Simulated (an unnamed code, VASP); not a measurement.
# In32O47F (F_O) in two plane-wave programs

One calculation is typed for both programs; each brings its own data sets. How far apart do they land? The cell is taken from a series of runs on this material, whose earlier steps may have relaxed, scaled, displaced or heated it; both programs get it as it stands.

Calculated with the unnamed code; plane waves, with VASP 6.6.1 beside it; PBE0 form with 19.5 % exact exchange.

## (1) The starting structure

The cell holds 80 atoms: 32 In, 47 O and 1 F. Its edges and angles: a = 11.607 Å, b = 11.607 Å, c = 11.607 Å, α = 56.7°, β = 56.7°, γ = 56.7°. It derives from In2O3 (In2O3 (R-3c)). Nearest the centre at fractional (0.523, 0.375, 0.727): F80 at 0.12 Å, In32 at 2.29 Å, In23 at 2.29 Å, In5 at 2.36 Å, In6 at 2.36 Å, O53 at 2.77 Å, O34 at 2.78 Å, O54 at 2.91 Å. The cell carries charge +1.

As a file:

```xyz
80
Lattice="5.5087 3.1804 9.7090 -5.5087 3.1804 9.7090 0.0000 -6.3609 9.7090" Properties=species:S:1:pos:R:3 pbc="T T T"
In   -0.0016   -0.0263    9.3933
In    0.0165   -0.0023   12.4918
In    0.0095   -0.0098    5.2045
In   -0.0002   -0.0105    2.0814
In   -0.0230   -3.2588   14.1526
In   -0.0455   -3.2459   17.4062
In    0.0015   -3.1967   10.0503
In    0.0090   -3.1873    6.9460
In   -2.7465    1.5943   14.2258
In   -2.7871    1.6161   17.3439
In   -2.7524    1.5785   10.0592
In   -2.7567    1.5871    6.9361
In   -2.7465   -1.5904   19.0761
In   -2.7474   -1.5898   22.1914
In   -2.7305   -1.5845   14.9223
In   -2.7378   -1.5964   11.8082
In    2.7650    1.5968   14.2206
In    2.7657    1.5963   17.3380
In    2.7516    1.5951   10.0414
In    2.7583    1.6074    6.9273
In    2.7551   -1.5834   19.0669
In    2.7433   -1.6111   22.1653
In    2.8889   -1.5795   14.8126
In    2.7641   -1.5850   11.7541
In   -0.0006    3.1995   19.0838
In    0.0278    3.1831   22.1838
In    0.0004    3.1785   14.9037
In   -0.0039    3.1674   11.7994
In    0.0497   -0.0218   23.9237
In    0.0105    0.0026   27.0420
In    0.0106    0.0047   19.8045
In   -0.0471    0.1155   16.7460
O    -1.9279   -0.1715    6.0703
O     0.8109    1.8198    6.0573
O     1.1214   -1.5902    6.0756
O     1.9134    0.2002    8.4882
O    -1.1382    1.5409    8.5096
O    -0.8163   -1.7737    8.4975
O    -1.9318   -3.3562   10.9257
O     0.8216   -1.4325   10.9317
O     1.1211   -4.7717   10.9400
O     1.9337   -2.9940   13.3857
O    -1.0683   -1.5985   13.3946
O    -0.8399   -4.9922   13.3401
O    -4.6817    1.4196   10.9248
O    -1.9275    3.3494   10.9096
O    -1.6283   -0.0076   10.9450
O    -0.8119    1.7553   13.3575
O    -3.8667    3.1909   13.3659
O    -3.5474   -0.1779   13.3614
O    -4.6752   -1.7645   15.7720
O    -1.9199    0.1781   15.7956
O    -1.5731   -3.1649   15.7923
O    -0.7945   -1.4190   18.1730
O    -3.8651   -0.0010   18.2114
O    -3.5554   -3.3497   18.1928
O     0.8247    1.4133   10.9240
O     3.5728    3.3504   10.9047
O     3.8756    0.0128   10.9222
O     4.7040    1.7476   13.3557
O     1.6373    3.1706   13.3522
O     1.9612   -0.1859   13.3608
O     3.5813    0.1623   15.7719
O     3.8795   -3.1701   15.7629
O     4.6914   -1.4219   18.2011
O     1.6237    0.0089   18.1979
O     1.9150   -3.3209   18.1641
O    -1.9340    3.0139   15.7866
O     0.8274    4.9403   15.7740
O     1.1152    1.5861   15.7869
O     1.9268    3.3510   18.2029
O    -1.1238    4.7838   18.1972
O    -0.8636    1.4383   18.2621
O    -1.9348   -0.1833   20.6337
O     0.8387    1.7662   20.6365
O     1.1139   -1.6012   20.6269
O     1.9819    0.1605   23.0705
O    -1.0660    1.5552   23.0056
O    -0.8117   -1.7638   23.0562
F     0.8840   -1.6618   15.7793
```

## (2) the unnamed code: single point, PBE0 form with 19.5 % exact exchange

The unnamed code runs on its PAW soft_1 files.

A single point takes one fixed geometry, so differences don't come from the geometry; what else differs is listed under the comparison.

File input.yaml:

```yaml
crystal:
  checkpoint: "../qp1.hrelax.run"
  host: checkpoint
total_charge: 1
basis:
  ecutwfc: 420
  xc_grid: 2
hamiltonian:
  xc: { preset: pbe0, exx: 0.195 }
  pseudopotentials: { kind: paw, paw: { folder: soft_1 } }
kpoints:
  mp_grid: { grid: [1, 1, 1] }
scf:
  occupations: { method: fixed }
  max_iter: 60
output:
  forces: true
  charged_corrections:
    epsilon: [5.22, 5.22, 4.98]
    static_epsilon: [12.14, 12.14, 15.15]
    defect_position: [0.523295, 0.375, 0.726705]
  eigenvalues: true
checkpoint:
  read: "../qp1.hrelax.run"
  write: "../qp1.hyb2.run"
  compress: false
  write_wavefunctions: false
  write_every: 100000
```

Launch:

```sh
> dft run input.yaml --threads 32 --pin off --max-ram 131891MiB --backend cuda --events-out ev --progress --plain --runs-dir out
```

Numbers of over 12 decimals in the logs are rounded to 6 here.

Output:

```text
Warning: the atoms were moved onto the symmetric positions of the space group found under crystal.symmetry.tolerance 1.0e-5 (fractional; no operation is sought that the atoms, as they stand in a round, miss by more than twice it, and no atom is moved by as much as it), and the run uses the moved positions. Before a round's move an operation carried an atom to 1.48e-4 Å from where it should land, the largest such dist
Warning: checkpoint.read: the run can stay near the saved state's solution: 74 site(s) moved relative to the saved geometry (max |Δs| = 7.995e-6 fractional); the SCF starts from the saved state under `checkpoint.density_extrapolation: transplant`, in force with no word given; its orbitals are not used off its sites. A run without `checkpoint.read` takes nothing of the state. A lower free energy from it at the same po
Warning: checkpoint.read: hamiltonian.xc differs: saved hse06, current {"exchange":"pbe","correlation":"pbe","exx":{"coeff":0.195,"omega":null}}; the SCF iterates under this deck's functional from the saved state
crystal.checkpoint: the structure is that of <dir>, a `relax` run, at its step 3: its result, under hse06 at a charge of 1 e; 80 atoms read, 0 with a starting moment; this deck's functional is {"exchange":"pbe","correlation":"pbe","exx":{"coeff":0.195,"omega":null}}; crystal.structure_sha256 for this input is
Engine: dft, aarch64-unknown-linux-gnu
Pseudopotentials: kind: paw
Pseudopotential: In, paw, valence charge 13, recommended cutoff 420 eV (normal), soft_1/In.paw
Pseudopotential: O, paw, valence charge 6, recommended cutoff 420 eV (normal), soft_1/O.paw
Pseudopotential: F, paw, valence charge 7, recommended cutoff 420 eV (normal), soft_1/F.paw
Functional definition: unnamed
  parameter a_1 = 0.195
  exchange = (1 - a_1)*pbe_x + a_1*exact_x
  correlation = pbe_c
davidson cushion auto → on  (no smearing: the cushion is to keep the highest requested band from converging to the state above it; pin scf.eigensolver.cushion to override)
[...]
Crystal: 80 atoms, lattice volume = 1020.616 Å³
Basis set: ecut = 420 eV, 20049 PW (Γ), exchange–correlation on 160×160×160 points (8 copies of the dense FFT grid, shifted against one another)
Bands: 432, of which v1, the nominal top of the filled ones, is band 352 counted from 1 (351 counted from 0)
Symmetry: 2 space group operations
Space group: C2 (ITA 5), of the structure as read, at distance tolerance 1.0e-4 Å
k-points: 1
Non-local potential: In, projectors of the file, l = 0: 2, l = 1: 2, l = 2: 2, l = 3: 1
Non-local potential: O, projectors of the file, l = 0: 2, l = 1: 2, l = 2: 1
Non-local potential: F, projectors of the file, l = 0: 2, l = 1: 2, l = 2: 1
PAW form: soft (Blöchl's): semilocal exchange-correlation on the pseudo side does not see the compensation charge
PAW frozen core: In, regenerated for the run's functional, and the local potential with it (the file was generated under x = pbe(κ = 0.804, μ = 0.219515), c = pbe(β = 0.066725))
PAW frozen core: O, regenerated for the run's functional, and the local potential with it (the file was generated under x = pbe(κ = 0.804, μ = 0.219515), c = pbe(β = 0.066725))
PAW frozen core: F, regenerated for the run's functional, and the local potential with it (the file was generated under x = pbe(κ = 0.804, μ = 0.219515), c = pbe(β = 0.066725))
PAW one-centre angular grid: In, 590 points (default); XC on 64 Gauss nodes
PAW one-centre angular grid: O, 110 points (default); XC on 64 Gauss nodes
PAW one-centre angular grid: F, 110 points (default); XC on 64 Gauss nodes
Initial density: read from a saved state, or passed on in memory by an earlier SCF of this step, an earlier step, the calling program or the single point that the run made first, carried with its atoms to this geometry
Initial wavefunctions: pseudopotential atomic-orbital guess
[...]
Functional: x = pbe(κ = 0.804, μ = 0.219515), c = pbe(β = 0.066725), warm-up for x = 0.805 pbe(κ = 0.804, μ = 0.219515) + 0.195 exact, c = pbe(β = 0.066725)
iter 1 solved again at ethr=1.64e-4 eV; its pass at ethr=1.00e-1 eV (dr2=1.16e0 eV) is discarded
SCF iter   1: F=—  HF=-206625.099182 eV  |Δ(HF+E_count)|=         —  Δρ=1.12e-2  dr2=1.03e0  Hψ=2980
preconditioner: auto → none  [insulator: Δε(μ)=1.113 eV  Ē_g=16.286 eV  n_scr=294 (ndim 8)  ℏωp=30.8 eV  f_vac=0.027]
SCF iter   2: F=—  HF=-206624.893132 eV  |Δ(HF+E_count)|=   2.06e-1  Δρ=7.56e-3  dr2=2.16e-1  Hψ=1039
[...]
SCF iter   6: F=-206624.838403 eV  HF=-206624.838425 eV  |Δ(HF+E_count)|=   1.16e-4  Δρ=8.83e-5  dr2=5.04e-5  Hψ=973
SCF 1 stopped early in 6 iterations: F = -206624.838403 eV  dr2 = 5.04e-5
  greatest PAW one-centre occupation: 0.990 electrons in one spin orbital (limit 2), on the In atom at site 73 (counted from 0), in its partial waves of l = 2
[...]
Exchange kernel: α = 0.1950, full range, Wigner–Seitz truncation, v(0) = 3512.7686 eV·Å³, q-mesh 1×1×1, nearest image of the exchange supercell L = 11.02 Å, pair-density grid 64×64×72, without the augmentation charges, whose exchange is taken in its separable form (the finest that the files' search goes to), smooth part of the exact exchange by density-matrix convolution of real orbitals (pair densities' operator) in
Frozen-core exchange: fock
SCF iter   1: F=—  HF=-206701.500286 eV  |Δ(HF+E_count)|=         —  Δρ=7.38e-3  dr2=4.86e-1  Hψ=3071
preconditioner: auto → none  [insulator: Δε(μ)=2.940 eV  Ē_g=18.898 eV  n_scr=294 (ndim 8)  ℏωp=30.8 eV  f_vac=0.023]
SCF iter   2: F=—  HF=-206701.355105 eV  |Δ(HF+E_count)|=   1.45e-1  Δρ=3.82e-4  dr2=3.40e-2  Hψ=2062
[...]
SCF iter   6: F=-206701.583678 eV  HF=-206701.583679 eV  |Δ(HF+E_count)|=   4.49e-5  Δρ=2.02e-5  dr2=1.85e-5  Hψ=1080
SCF 2 stopped early in 6 iterations: F = -206701.583678 eV  dr2 = 1.85e-5
  Residual-converged pass: ⟨swp⟩=4.0  Hψ=1370  notcnv=0  max |occ|·‖R‖ = 5.7e-6 eV (tolerance 6.7e-6 eV)  dr2=1.92e-5  dr2_onsite=9.53e-7  max |Δocc| = 0.0e0
  greatest PAW one-centre occupation: 0.991 electrons in one spin orbital (limit 2), on the In atom at site 52 (counted from 0), in its partial waves of l = 2
hybrid outer 1: dexx = +2.456e-1 eV, tail = 2.66e-4 eV
[...]
Exchange kernel: α = 0.1950, full range, Wigner–Seitz truncation, v(0) = 3512.7686 eV·Å³, q-mesh 1×1×1, nearest image of the exchange supercell L = 11.02 Å, pair-density grid 64×64×72, without the augmentation charges, whose exchange is taken in its separable form (the finest that the files' search goes to), smooth part of the exact exchange by density-matrix convolution of real orbitals (pair densities' operator) in
Frozen-core exchange: fock
SCF iter   1: F=—  HF=-206701.578804 eV  |Δ(HF+E_count)|=         —  Δρ=5.38e-5  dr2=2.57e-5  Hψ=1014
[...]
SCF iter   2: F=—  HF=-206701.578805 eV  |Δ(HF+E_count)|=   1.15e-6  Δρ=3.52e-5  dr2=1.20e-5  Hψ=1512
SCF iter   3: F=—  HF=-206701.578803 eV  |Δ(HF+E_count)|=   2.22e-6  Δρ=1.38e-5  dr2=1.26e-6  Hψ=988
SCF iter   4: F=—  HF=-206701.578805 eV  |Δ(HF+E_count)|=   2.29e-6  Δρ=6.77e-6  dr2=3.15e-7  Hψ=1518
SCF iter   5: F=—  HF=-206701.578805 eV  |Δ(HF+E_count)|=   3.26e-9  Δρ=3.41e-6  dr2=1.31e-7  Hψ=1039
SCF iter   6: F=-206701.578805 eV  HF=-206701.578805 eV  |Δ(HF+E_count)|=   2.21e-8  Δρ=1.29e-6  dr2=2.04e-8  Hψ=1078
SCF 3 converged in 6 iterations: F = -206701.578805 eV  dr2 = 2.04e-8
  Residual-converged pass: ⟨swp⟩=3.0  Hψ=905  notcnv=0  max |occ|·‖R‖ = 2.8e-6 eV (tolerance 2.8e-6 eV)  dr2=1.99e-8  dr2_onsite=1.63e-9  max |Δocc| = 0.0e0
hybrid outer 2: dexx = +2.567e-6 eV, tail = 6.52e-8 eV, Δε = 1.87e-3 eV (about 4.01e-5 eV left of the loop's levels), ΔF = 3.02e-3 eV/Å (tail 2.81e-4)
hybrid SCF converged: 2 outer / 12 inner (+6 warm-up), last move |dexx| = 2.57e-6 eV, tail = 6.52e-8 eV
Stability not checked: this state was not tested for a lower state beside it, because the functional holds exact exchange (a hybrid, or Hartree-Fock), whose exchange loop this test does not read (fock_operator; see scf.lower_state_search)
Free energy (F): -206701.578805 eV
Frozen-core exchange: fock
Harris-Foulkes:  -206701.578805 eV  (|F-HF|=1.14e-8)
Internal energy: -206701.578805 eV  (E = F + TS)
E sigma→0 (E₀):  -206701.578805 eV
Fermi energy:    7.687213 eV
--- Per-component energies (eV) ---
  E_band       = -1049.282119
  E_kinetic    = 15222.221663
  E_local      = -45300.721940  (includes V_loc(G=0)·N_el)
  E_nonlocal   = 13037.816234
  E_hartree    = 17853.429970
  E_xc         = -6520.832339
  E_vxc        = -5899.006927  (∫ρ·V_xc dr)
  E_exx        = -1774.109492  (= α·E_x^exact, valence–valence)
  E_paw        = -142468.415879  (= ΣΔE_a)
  E_vpaw       = -10268.265735  (= ΣTr[D̂ρ^β])
  E_aug_tail   = 0.038859  (compensation charges beyond the density's cutoff)
  E_ewald      = -56763.169781
  E_core_change = 12.163936  (= ΣΔE_core)
  E_smearing   = -0.000000  (= −TS)
  E_closure    = -0.000037  (closes the sum)
  E_deformation_potential = 17.673513  (in the stress; not in F)
  Σ components = -206701.578805   (vs F -206701.578805, Δ=0.00e0)
--- Forces (eV/Å), atoms counted from 1 ---
  atom   1  In     0.00149550     0.00072069    -0.03033042
  atom   2  In     0.00344075    -0.00092197     0.03081428
  atom   3  In     0.00241317     0.00492468     0.03353944
  atom   4  In     0.00053678     0.00062007    -0.03000155
  atom   5  O     -0.00128958    -0.00223362     0.00000000
  atom   6  O      0.00074214    -0.00231530     0.00408131
  [... 74 more lines of this table ...]
  max |Σ_I F_I| component: 1.92e-5 eV/Å
--- Charged-cell corrections in eV (Makov–Payne, q = +1.000 e, ε = [5.220, 5.220, 4.980] of the electrons, [12.140, 12.140, 15.150] with the ions) ---
  F (periodic)     = -206701.578805  (uncorrected; the corrections below are reported, never added to it)
  E_corr1          = +0.401307  (monopole, q²α_M/2ε̄L, of the cell on which ε is isotropic)
  F Makov-Payne    = n/a  (the rows are of the electrons' constant alone; dft place-levels tells what screens the charge)
  no potential alignment in this run, which stands beside a crystal: run the host's input off dft write-host-input, and read the two finished runs by dft place-levels (neither reads a slab, a wire or a sheet, whose cell leaves a vacuum)
--- Band table (eV) ---
  k-point 0: bands = ["-16.9304", "-11.1134", "-10.7291", "-10.6847", "-10.6633", "-10.6286", "-10.6249", "-10.5506", "-10.5451", "-10.5432", "-10.5393", "-10.5366", "-10.5172", "-10.4308", "-10.4087"
```

The job ended after 9.2 s (1 × NVIDIA GB200 with 32 threads of Arm Neoverse V2, shared host; peak memory 2.1 GiB).

(Part 1 of 2 ends here.)

[Lines on the potential files, build, host, timing and source positions are cut from VASP's logs without a mark.]

[Logs are printed without paths, hosts, clocks, repeated set-up lines and the standing remarks that a program may print on its own settings, such as how far it seeks lower states.]

[Hosts, paths, dates, database ids (printed as entryN), source tags and the programs' standing remarks are cut or masked in the printed files.]

[VASP runs that did not converge can be left out without a line of their own.]
